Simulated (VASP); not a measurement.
# Sc2CCl2 (Cm) in VASP: notebook

The runs below take Sc2CCl2 through single point, with LDA.

Everything below comes from runs of VASP 6.6.1. Logs are shortened: lines on timing, memory, paths and dates and some standing lists are left out, and cuts for length are marked.

## Step 1: The cell of the first run

Symmetry: Cm, No. 8, monoclinic system. The conventional cell has a = 5.965 Å, b = 3.444 Å, c = 10.071 Å, α = 90.00°, β = 90.00°, γ = 90.00°. Sc (site symmetry m) has 3 C at 2.19 to 2.36 Å and 3 Cl at 2.59 Å within 2.9 Å. Within 3.2 Å of Sc (site symmetry m) lie 3 C at 2.33 to 2.49 Å and 3 Cl at 2.59 Å and 3 Sc at 3.16 Å. C (site symmetry m) has 6 Sc at 2.19 to 2.49 Å within 2.9 Å. Within 3.7 Å of Cl (site symmetry m) lie 3 Sc at 2.59 Å and 6 Cl at 3.44 Å and 3 C at 3.51 to 3.62 Å. Within 3.6 Å of Cl (site symmetry m) lie 3 Sc at 2.59 Å and 3 C at 3.41 to 3.52 Å and 6 Cl at 3.44 Å.

## Step 2: Single point, LDA

Input file INCAR:

```
ALGO = Normal ; EDIFF = 1E-6
ENCUT = 520 ; ISIF = 2
ISMEAR = 0 ; LASPH = T
LCHARG = T ; LELF = T
LREAL = F ; LVHAR = T
LWAVE = F ; NBANDS = 28
NELM = 100 ; PREC = Accurate
SIGMA = 0.05
```

Input file KPOINTS:

```
k-points
0
Gamma
  9 9 4
```

Input file POSCAR:

```
Sc2CCl2
1.0
    3.4439292923      0.0000000000      0.0000000000
   -1.7219646462      2.9825302560      0.0000000000
    0.0000000000      0.0000000000     10.0712158900
Sc C Cl
2 1 2
Direct
    0.6666666667      0.3333333333      0.6221420300
    0.3333333333      0.6666666667      0.3778579700
   -0.0213848261     -0.0427696522      0.5078359582
    0.6666666667      0.3333333333      0.2124955600
    0.3333333333      0.6666666667      0.7875044400
```

Potentials or basis: VASP PAW LDA potentials, release 64 (Sc_sv, C, Cl).

Launch:

```console
$ cat potpaw_LDA.64/Sc_sv/POTCAR potpaw_LDA.64/C/POTCAR potpaw_LDA.64/Cl/POTCAR > POTCAR
$ mpirun -np 1 vasp_std > vasp.out
```

OUTCAR:

```text
EDIFF = 1E-6
   ENCUT = 520
   ISIF = 2
   ISMEAR = 0
   LASPH = T
   LREAL = F
   NELM = 100
   PREC = Accurate

 ion  position               nearest neighbor table
   1  0.667  0.333  0.622-   3 2.19   3 2.36   3 2.36   5 2.59   5 2.59   5 2.59   2 3.16   2 3.16
                             2 3.16
   2  0.333  0.667  0.378-   3 2.33   3 2.33   3 2.49   4 2.59   4 2.59   4 2.59   1 3.16   1 3.16
                             1 3.16
   3  0.979  0.957  0.508-   1 2.19   2 2.33   2 2.33   1 2.36   1 2.36   2 2.49
   4  0.667  0.333  0.212-   2 2.59   2 2.59   2 2.59
   5  0.333  0.667  0.788-   1 2.59   1 2.59   1 2.59

  LATTYP: Found a hexagonal cell.
 ALAT       =     3.4439292923
 C/A-ratio  =     2.9243387524

  Lattice vectors:

 A1 = (   3.4439292923,   0.0000000000,   0.0000000000)
 A2 = (  -1.7219646462,   2.9825302560,   0.0000000000)
 A3 = (   0.0000000000,   0.0000000000,  10.0712158900)

Analysis of symmetry for initial positions (statically):
=====================================================================
 Subroutine PRICEL returns:
 Original cell was already a primitive cell.

 Routine SETGRP: Setting up the symmetry group for a
 hexagonal supercell.

 Subroutine GETGRP returns: Found  2 space group operations
 (whereof  2 operations were pure point group operations)
 out of a pool of 24 trial point group operations.

The static configuration has the point symmetry C_1h.

Analysis of symmetry for dynamics (positions and initial velocities):
=====================================================================
 Subroutine PRICEL returns:
 Original cell was already a primitive cell.

 Routine SETGRP: Setting up the symmetry group for a
 hexagonal supercell.

 Subroutine GETGRP returns: Found  2 space group operations
 (whereof  2 operations were pure point group operations)
 out of a pool of 24 trial point group operations.

The dynamic configuration has the point symmetry C_1h.

 Subroutine INISYM returns: Found  2 space group operations
 (whereof  2 operations are pure point group operations),
 and found     1 'primitive' translations

----------------------------------------------------------------------------------------

                                     Primitive cell

  volume of cell :     103.4477

  direct lattice vectors                    reciprocal lattice vectors
     3.443929292  0.000000000  0.000000000     0.290366008  0.167642893  0.000000000
    -1.721964646  2.982530256  0.000000000     0.000000000  0.335285786  0.000000000
     0.000000000  0.000000000 10.071215890     0.000000000  0.000000000  0.099292877

  length of vectors
     3.443929292  3.443929292 10.071215890     0.335285786  0.335285786  0.099292877

  position of ions in fractional coordinates (direct lattice)
     0.666666667  0.333333333  0.622142030
     0.333333333  0.666666667  0.377857970
     0.978615174  0.957230348  0.507835958
     0.666666667  0.333333333  0.212495560
     0.333333333  0.666666667  0.787504440

  ion indices of the primitive-cell ions
   primitive index   ion index
                 1           1
                 2           2
                 3           3
                 4           4
                 5           5

----------------------------------------------------------------------------------------

 KPOINTS: k-points

Automatic generation of k-mesh.
 Grid dimensions read from file:
 generate k-points for:    9    9    4

 Generating k-lattice:

  Cartesian coordinates                     Fractional coordinates (reciprocal lattice)
     0.032262890  0.018626988  0.000000000     0.111111111  0.000000000  0.000000000
     0.000000000  0.037253976  0.000000000     0.000000000  0.111111111  0.000000000
     0.000000000  0.000000000  0.024823219     0.000000000  0.000000000  0.250000000

  Length of vectors
     0.037253976  0.037253976  0.024823219

  Shift w.r.t. Gamma in fractional coordinates (k-lattice)
     0.000000000  0.000000000  0.000000000

 Subroutine IBZKPT returns following result:
 ===========================================

 Found     95 irreducible k-points:

 Following reciprocal coordinates:
            Coordinates               Weight
  0.000000  0.000000  0.000000      1.000000
  0.111111  0.000000  0.000000      4.000000
  0.000000  0.111111  0.000000      2.000000
  0.222222 -0.000000  0.000000      4.000000
  0.000000  0.222222  0.000000      2.000000
  0.333333  0.000000  0.000000      4.000000
[... 16 lines left out ...]
 -0.222222 -0.444444  0.000000      4.000000
  0.444444  0.333333  0.000000      4.000000
 [... further k-points ...]
   k-points           NKPTS =     95   k-points in BZ     NKDIM =     95   number of bands    NBANDS=     28
   number of dos      NEDOS =    301   number of ions     NIONS =      5
   total plane-waves  NPLWV =  62720
   dimension x,y,z NGX =    28 NGY =   28 NGZ =   80
   dimension x,y,z NGXF=    56 NGYF=   56 NGZF=  160
   ions per type =               2   1   2
   NGX,Y,Z   is equivalent  to a cutoff of  13.52, 13.52, 13.21 a.u.
   NGXF,Y,Z  is equivalent  to a cutoff of  27.03, 27.03, 26.41 a.u.
 SYSTEM =  unknown system
   PREC   = accura    normal or accurate (medium, high low for compatibility)
   ISTART =      0    job   : 0-new  1-cont  2-samecut
   ICHARG =      2    charge: 1-file 2-atom 10-const
   ISPIN  =      1    spin polarized calculation?
   LNONCOLLINEAR =      F non collinear calculations
   LSORBIT =      F    spin-orbit coupling
   LASPH  =      T    aspherical Exc in radial PAW
   ENCUT  =  520.0 eV  38.22 Ry    6.18 a.u.   6.40  6.40 18.73*2*pi/ulx,y,z
   NELM   =    100;   NELMIN=  2; NELMDL= -5     # of ELM steps
   EDIFF  = 0.1E-05   stopping-criterion for ELM
   LREAL  =      F    real-space projection
   EDIFFG = 0.1E-04   stopping-criterion for IOM
   NSW    =      0    number of steps for IOM
   IBRION =     -1    ionic relax: 0-MD 1-quasi-New 2-CG
   NFREE  =      0    steps in history (QN), initial steepest desc. (CG)
   ISIF   =      2    stress and relaxation
   ISYM   =      2    0-nonsym 1-usesym 2-fastsym
   POTIM  = 0.5000    time-step for ionic-motion
   TEBEG  =    0.0;   TEEND  =   0.0 temperature during run
   PSTRESS=    0.0 pullay stress
   NELECT =      40.0000    total number of electrons
   NUPDOWN=      -1.0000    fix difference up-down
   EMIN   =  10.00;   EMAX   =-10.00  energy-range for DOS
   EFERMI =   0.00;   METHOD = LEGACY
   ISMEAR =     0;   SIGMA  =   0.05  broadening in eV -4-tet -1-fermi 0-gaus
   EFERMI_NEDOS =   21; number of points for ismear=-14 and -15
   IALGO  =     38    algorithm
   IMIX   =      4    mixing-type and parameters
     AMIX     =   0.40;   BMIX     =  1.00
     AMIX_MAG =   1.60;   BMIX_MAG =  1.00
  volume/ion in A,a.u.               =      20.69       139.62
  Fermi-wavevector in a.u.,A,eV,Ry     =   1.192672  2.253824 19.353844  1.422467
  Thomas-Fermi vector in A             =   2.328705
   LORBIT       =      0    0 simple, 1 ext, 2 COOP (PROOUT), +10 PAW based schemes
   GGA     = CA    functional components
   LHFCALC =     F    Hartree Fock is set to
   AEXX    =    0.0000 exact exchange contribution
   IVDW    =     0    specifies the selected vdW correction
   LEPSILON=     F    determine dielectric tensor
   LRPA    =     F    only Hartree local field effects (RPA)
 non-spin polarized calculation
 Gauss-broadening in eV      SIGMA  =   0.05
  energy-cutoff  :      520.00
  volume of cell :      103.45
 maximum number of plane-waves:      2809
 NGX is ok and might be reduce to    28
   NGX = 13   NGY = 13   NGZ = 37

 number of electron      39.9999993 magnetization

 Free energy of the ion-electron system (eV)
  ---------------------------------------------------
  ext. energy  EPLUGINS =         0.00000000
  ---------------------------------------------------
  free energy    TOTEN  =       -36.02785300 eV

  energy without entropy =      -36.02785300  energy(sigma->0) =      -36.02785300

 E-fermi :   2.3051     XC(G=0):  -9.4313

 val. band max:        2.0484402328   @ k =   0.0000   0.0000   0.0000
 cond. band min:       2.8800371805   @ k =   0.0000   0.4444   0.2500
 fundamental gap:      0.8315969476
 Fermi energy:         2.3050585866

 k-point     1 :       0.0000    0.0000    0.0000
  band No.  band energies     occupation
      1     -45.9024      2.00000
      2     -45.5000      2.00000
      3     -24.9740      2.00000
      4     -24.8074      2.00000
      5     -24.7626      2.00000
      6     -24.5223      2.00000
[... 20 lines left out ...]
     27       5.9711      0.00000
     28       6.1328      0.00000

 k-point     2 :       0.1111    0.0000    0.0000
  band No.  band energies     occupation
      1     -45.8994      2.00000
      2     -45.4973      2.00000
      3     -24.9653      2.00000
      4     -24.8227      2.00000
      5     -24.7849      2.00000
      6     -24.5178      2.00000
[... 20 lines left out ...]
     27       6.0480      0.00000
     28       6.4953      0.00000

 k-point     3 :       0.0000    0.1111    0.0000
  band No.  band energies     occupation
      1     -45.8994      2.00000
      2     -45.4972      2.00000
      3     -24.9655      2.00000
      4     -24.8372      2.00000
      5     -24.7691      2.00000
      6     -24.5182      2.00000
[... 20 lines left out ...]
     27       6.0902      0.00000
     28       6.5030      0.00000

 k-point     4 :       0.2222   -0.0000    0.0000
  band No.  band energies     occupation
      1     -45.8918      2.00000
      2     -45.4902      2.00000
      3     -24.9445      2.00000
      4     -24.8843      2.00000
      5     -24.8142      2.00000
      6     -24.5158      2.00000
[... 578 lines left out ...]
     27       7.1746      0.00000
     28       7.5462      0.00000

 k-point    23 :      -0.2222   -0.4444    0.0000
  band No.  band energies     occupation
      1     -45.8753      2.00000
      2     -45.4745      2.00000
      3     -25.0096      2.00000
      4     -24.9011      2.00000
      5     -24.8810      2.00000
      6     -24.5611      2.00000
[... 20 lines left out ...]
     27       7.2019      0.00000
     28       7.4896      0.00000

 k-point    24 :       0.4444    0.3333    0.0000
  band No.  band energies     occupation
      1     -45.8752      2.00000
      2     -45.4747      2.00000
      3     -24.9818      2.00000
      4     -24.9157      2.00000
      5     -24.8969      2.00000
      6     -24.5834      2.00000
[... 20 lines left out ...]
     27       7.1770      0.00000
     28       7.5008      0.00000

 [... further k-points ...]

------------------------ aborting loop because EDIFF is reached ----------------------------------------

  FORCE on cell =-STRESS in cart. coord.  units (eV):
  Direction    XX          YY          ZZ          XY          YZ          ZX
  --------------------------------------------------------------------------------------
  -------------------------------------------------------------------------------------
  Total       -3.3881468     -2.9010835     -2.5501178      0.0000000     -0.4105951      0.0000000
  in kB      -52.4749237    -44.9313861    -39.4957014      0.0000000     -6.3592128      0.0000000
  external PRESSURE =     -45.6340037 kB  Pullay stress =       0.0000000 kB

 VOLUME and BASIS-vectors are now :
 -----------------------------------------------------------------------------
  energy-cutoff  :      520.00
  volume of cell :      103.45
      direct lattice vectors                 reciprocal lattice vectors
     3.443929292  0.000000000  0.000000000     0.290366008  0.167642893  0.000000000
    -1.721964646  2.982530256  0.000000000     0.000000000  0.335285786  0.000000000
     0.000000000  0.000000000 10.071215890     0.000000000  0.000000000  0.099292877

 POSITION                                       TOTAL-FORCE (eV/Angst)
 -----------------------------------------------------------------------------------
      1.72196      0.99418      6.26573         0.000000     -0.384332      0.575490
     -0.00000      1.98835      3.80549         0.000000     -0.052988      0.394854
      1.72196      2.85497      5.11453        -0.000000      0.687165     -1.109651
      1.72196      0.99418      2.14009         0.000000     -0.115018      0.480459
     -0.00000      1.98835      7.93113         0.000000     -0.134826     -0.341152
 -----------------------------------------------------------------------------------
    total drift:                                0.000000     -0.000033     -0.000773

  FREE ENERGIE OF THE ION-ELECTRON SYSTEM (eV)
  ---------------------------------------------------
  free  energy   TOTEN  =       -36.0278529977 eV

  energy  without entropy=      -36.0278529977  energy(sigma->0) =      -36.02785300
```

It took 5.3 min on 1 thread of Intel Xeon Platinum 8488C (Sapphire Rapids), shared host; peak memory 0.38 GiB.

What came out:

```yaml
Free_energy: -36.0279 eV
Pressure: -4.6 GPa
Largest_force: 1.305 eV/Å
Band_gap_on_the_k_mesh: 0.83 eV (least direct gap 1.11 eV)
```

Forces on the atoms (eV/Å):
```
Sc   0.000 -0.384  0.575
Sc   0.000 -0.053  0.395
C    0.000  0.687 -1.110
Cl   0.000 -0.115  0.480
Cl   0.000 -0.135 -0.341
```

Stress tensor (GPa, compression positive):
```
-5.25  0.00  0.00
 0.00 -4.49 -0.64
 0.00 -0.64 -3.95
```

Caveat: the cell differs from its parent crystal (all C atoms moved +0.150 Å, as atom 3 towards its neighbour atom 1 (Sc) at 2.338 Å); the cell stands under tension; forces of over 1 eV/Å act on the atoms, so gaps and moduli don't describe the material at rest. A k mesh can miss the band edges.

## Step 3: Single point, LDA

Input file INCAR:

```
SYSTEM = Sc2CCl2
PREC = Accurate
ENCUT = 520
EDIFF = 1E-6
ISMEAR = 0
SIGMA = 0.05
LREAL = .FALSE.
LASPH = .TRUE.
NELM = 100
ALGO = Normal
ISIF = 2
LWAVE = .FALSE.
LCHARG = .FALSE.
NBANDS = 28
```

Input file KPOINTS:

```
Automatic mesh
0
G
  9 9 4
  0 0 0
```

POSCAR: that of step 2 with these lines changed.

```diff
@@ -10,3 +10,3 @@
     0.3333333333      0.6666666667      0.3778579700
-   -0.0213848261     -0.0427696522      0.5078359582
+    0.0285131015      0.0570262029      0.4895520557
     0.6666666667      0.3333333333      0.2124955600
```

Potentials or basis: VASP PAW LDA potentials, release 64 (Sc_sv, C, Cl).

Launch:

```console
$ cat potpaw_LDA.64/Sc_sv/POTCAR potpaw_LDA.64/C/POTCAR potpaw_LDA.64/Cl/POTCAR > POTCAR
$ mpirun -np 1 vasp_std > vasp.out
```

Wall time 5.3 min (1 thread of Intel Xeon Platinum 8488C (Sapphire Rapids), shared host); peak memory 0.37 GiB.

The run converged. Its results:

```
Free energy            : -35.9576 eV
Pressure               : -4.3 GPa
Largest force          : 1.824 eV/Å
Band gap on the k mesh : 0.84 eV (least direct gap 1.12 eV)
```

Forces on the atoms (eV/Å):
```
Sc   0.000  0.040 -0.484
Sc   0.000  0.634 -0.856
C    0.000 -1.000  1.525
Cl   0.000  0.181  0.317
Cl   0.000  0.146 -0.502
```

Stress tensor (GPa, compression positive):
```
-5.27  0.00  0.00
 0.00 -3.90 -1.13
 0.00 -1.13 -3.69
```

Levels at points of the mesh, in eV from the valence-band top:
| k point | band 17 | band 18 | band 19 | band 20 | band 21 | band 22 | band 23 | band 24 |
| --- | --- | --- | --- | --- | --- | --- | --- | --- |
| (0.00, 0.00, 0.00) | -2.06 | -0.80 | -0.03 | 0.00 | 2.34 | 2.38 | 2.57 | 3.55 |
| (0.00, 0.00, 0.50) | -2.06 | -0.96 | -0.03 | 0.00 | 2.34 | 2.38 | 2.61 | 3.55 |

Caveat: the cell differs from its parent crystal (all C atoms moved -0.200 Å, as atom 3 towards its neighbour atom 1 (Sc) at 2.338 Å); the cell stands under tension; forces of over 1 eV/Å act on the atoms, so gaps and moduli don't describe the material at rest. A k mesh can miss the band edges.
